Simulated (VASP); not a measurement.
# BiTeBr: what moves the LDA gap besides the functional, part 2 of 2

Aim: test what besides the functional moves the gap of BiTeBr. The starting structure is a computed structure from the Materials Project. The atoms were first relaxed with LDA in that cell, in a run that isn't shown, and the relaxed structure is the one below.

VASP 6.6.1.

Results so far: reference 1.095 eV; cell and atoms relaxed by LDA 0.898 eV; no band path 1.164 eV.

## Step 5: Bands with a cutoff of 500 eV (continued)

Level of this step: LDA; plane waves and PAW (Bi_d, Te, Br) (VASP).

Parts of OUTCAR (step 5):

```text
  Total       -1.0988290     -1.0988290     -0.9160099      0.0000000      0.0000000      0.0000000
  in kB      -16.0777765    -16.0777765    -13.4028154      0.0000000      0.0000000      0.0000000
  external PRESSURE =     -15.1861228 kB  Pullay stress =       0.0000000 kB

 POSITION                                       TOTAL-FORCE (eV/Angst)
 -----------------------------------------------------------------------------------
      0.00000      0.00000      0.02973        -0.000000      0.000000      0.004327
     -0.00000      2.48816      1.74524         0.000000     -0.000000     -0.000910
      2.15481      1.24408      5.03280        -0.000000      0.000000     -0.003417
 -----------------------------------------------------------------------------------
    total drift:                               -0.000000      0.000000      0.000299

  FREE ENERGIE OF THE ION-ELECTRON SYSTEM (eV)
  ---------------------------------------------------
  free  energy   TOTEN  =       -11.7892081609 eV

  energy  without entropy=      -11.7892081609  energy(sigma->0) =      -11.78920816

[... 1 part as in an earlier step ...]

[... 2 further parts left out ...]
[key lines of the parts left out:]
E-fermi :   3.0388
```

With a cutoff of 500 eV the gap is 1.096 eV, +0.000 eV from the reference.

## Step 6: Bands with an 8×8×4 mesh

Against step 2 the input has an 8×8×4 mesh.

File INCAR:

```
SYSTEM = BiTeBr
PREC = Accurate
ENCUT = 350
EDIFF = 1E-06
NELM = 100
ISMEAR = 0
SIGMA = 0.03
LREAL = .FALSE.
ALGO = Normal
GGA = CA
NBANDS = 27
LORBIT = 11
LWAVE = .FALSE.
LCHARG = .FALSE.
KPAR = 4
LASPH = .TRUE.
```

File POSCAR:

```
BiTeBr
1.0
    4.3096251506      0.0000000000      0.0000000000
   -2.1548125753      3.7322448612      0.0000000000
    0.0000000000      0.0000000000      6.8077732200
Bi Te Br
1 1 1
Direct
    0.0000000000      0.0000000000      0.0043667971
    0.3333333333      0.6666666667      0.2563603886
    0.6666666667      0.3333333333      0.7392728142
```

File KPOINTS:

```
Automatic mesh
0
Gamma
8 8 4
0 0 0
```

File KPOINTS_OPT:

```
Line mode
10
Line-mode
Reciprocal
  0.00000000   0.00000000   0.00000000 GAMMA
  0.50000000   0.00000000   0.00000000 M

  0.50000000   0.00000000   0.00000000 M
  0.33333333   0.33333333   0.00000000 K

  0.33333333   0.33333333   0.00000000 K
  0.00000000   0.00000000   0.00000000 GAMMA

  0.00000000   0.00000000   0.00000000 GAMMA
  0.00000000   0.00000000   0.50000000 A

  0.00000000   0.00000000   0.50000000 A
  0.50000000   0.00000000   0.50000000 L

  0.50000000   0.00000000   0.50000000 L
  0.33333333   0.33333333   0.50000000 H

  0.33333333   0.33333333   0.50000000 H
  0.00000000   0.00000000   0.50000000 A

  0.50000000   0.00000000   0.50000000 L
  0.50000000   0.00000000   0.00000000 M

  0.33333333   0.33333333   0.00000000 K
  0.33333333   0.33333333   0.50000000 H
```

The projector-augmented-wave data sets are Bi_d, Te and Br (LDA family, release 64).

Command:

```bash
mpirun -np 4 vasp_std
```

Log:

```text
[... set-up lines as in an earlier step ...]
 entering main loop
       N       E                     dE             d eps       ncg     rms          rms(c)
DAV:   1     0.193844426833E+03    0.19384E+03   -0.98817E+03  1914   0.712E+02
DAV:   2     0.676505056833E+01   -0.18708E+03   -0.17719E+03  2104   0.218E+02
DAV:   3    -0.115831781285E+02   -0.18348E+02   -0.18173E+02  2322   0.795E+01
DAV:   4    -0.120820043271E+02   -0.49883E+00   -0.49845E+00  2297   0.153E+01
[...]
DAV:  10    -0.117893752991E+02    0.17560E-04   -0.17484E-04  2749   0.582E-02    0.654E-02
DAV:  11    -0.117893828979E+02   -0.75988E-05   -0.46314E-05  2125   0.268E-02    0.186E-02
DAV:  12    -0.117893826143E+02    0.28365E-06   -0.26953E-06  2189   0.851E-03
   1 F= -.11789383E+02 E0= -.11789383E+02  d E =-.859181E-27
 Start KPOINTS_OPT (optional k-point list driver)
k-point batch [1-35\90]
       N       E                     dE             ncg
DAV:   1    -0.903115430081E+03   -0.14910E+05     1906
DAV:   2    -0.752124241911E+04   -0.66181E+04     2161
DAV:   3    -0.818483833637E+04   -0.66360E+03     2315
DAV:   4    -0.820408994188E+04   -0.19252E+02     2298
DAV:   5    -0.820485936001E+04   -0.76942E+00     2771
DAV:   6    -0.820487360332E+04   -0.14243E-01     2414
DAV:   7    -0.820487392040E+04   -0.31708E-03     2822
DAV:   8    -0.820487392303E+04   -0.26280E-05     1862
DAV:   9    -0.820487392336E+04   -0.32385E-06     1517
[...]
k-point batch [71-90\90]
       N       E                     dE             ncg
DAV:   1     0.765926964447E+04   -0.14870E+05     1088
DAV:   2     0.391836419757E+04   -0.37409E+04     1244
DAV:   3     0.354722493370E+04   -0.37114E+03     1363
DAV:   4     0.353698254174E+04   -0.10242E+02     1298
DAV:   5     0.353654727054E+04   -0.43527E+00     1626
DAV:   6     0.353653817405E+04   -0.90965E-02     1372
DAV:   7     0.353653795011E+04   -0.22394E-03     1645
DAV:   8     0.353653794843E+04   -0.16804E-05     1084
DAV:   9     0.353653794827E+04   -0.16465E-06     1013
```

Run time: 31 s. Hardware: 4 MPI ranks of Intel Xeon Platinum 8375C at 2.90GHz (Ice Lake), shared host; peak memory 0.93 GiB; 2 min of CPU time.

From OUTCAR (step 6):

```text
  Total       -1.2366162     -1.2366162     -1.0252263      0.0000000      0.0000000      0.0000000
  in kB      -18.0938422    -18.0938422    -15.0008416      0.0000000      0.0000000      0.0000000
  external PRESSURE =     -17.0628420 kB  Pullay stress =       0.0000000 kB

 POSITION                                       TOTAL-FORCE (eV/Angst)
 -----------------------------------------------------------------------------------
      0.00000      0.00000      0.02973        -0.000000      0.000000     -0.011274
     -0.00000      2.48816      1.74524        -0.000000     -0.000000      0.003709
      2.15481      1.24408      5.03280         0.000000      0.000000      0.007565
 -----------------------------------------------------------------------------------
    total drift:                                0.000000      0.000000     -0.001247

  FREE ENERGIE OF THE ION-ELECTRON SYSTEM (eV)
  ---------------------------------------------------
  free  energy   TOTEN  =       -11.7893826143 eV

  energy  without entropy=      -11.7893826143  energy(sigma->0) =      -11.78938261

[... 1 part as in an earlier step ...]

[... 2 further parts left out ...]
[key lines of the parts left out:]
E-fermi :   3.0448
```

With an 8×8×4 mesh the gap is 1.096 eV, +0.001 eV from the reference.

## Step 7: Comparison

```
                          run  gap (eV)  change (eV)  core minutes
                    reference     1.095            -          2.73
cell and atoms relaxed by LDA     0.898       -0.197          1.73
                 no band path     1.164        0.068         0.507
           a cutoff of 500 eV     1.096          0.0          2.67
                an 8×8×4 mesh     1.096        0.001          2.07
```

Core minutes are wall time times ranks of the run shown, on a shared host.

## Step 8: Summary of results

| Item | Value |
| --- | --- |
| reference gap | 1.095 eV |
| gap with cell and atoms relaxed by LDA | 0.898 eV |
| gap with no band path | 1.164 eV |
| gap with a cutoff of 500 eV | 1.096 eV |
| gap with an 8×8×4 mesh | 1.096 eV |

In words: Among the runs that read a gap along the path, the one with cell and atoms relaxed by LDA moves it most, by -0.197 eV. On finer settings it changes by +0.000 eV with a cutoff of 500 eV and +0.001 eV with an 8×8×4 mesh, not denser along every axis. Read on the mesh alone, without a band path, the gap comes out +0.068 eV from the reference: such a gap is an upper bound, and here at least one band edge lies off the mesh points. The functional's own error isn't tested here. Further runs on this material are not shown.

[Lines on the potential files, build, host, timing and source positions are cut from VASP's logs without a mark.]

[Logs are printed without paths, hosts, clocks, repeated set-up lines and the standing remarks that a program may print on its own settings, such as how far it seeks lower states.]

[Hosts, paths, dates, database ids (printed as entryN), source tags and the programs' standing remarks are cut or masked in the printed files.]
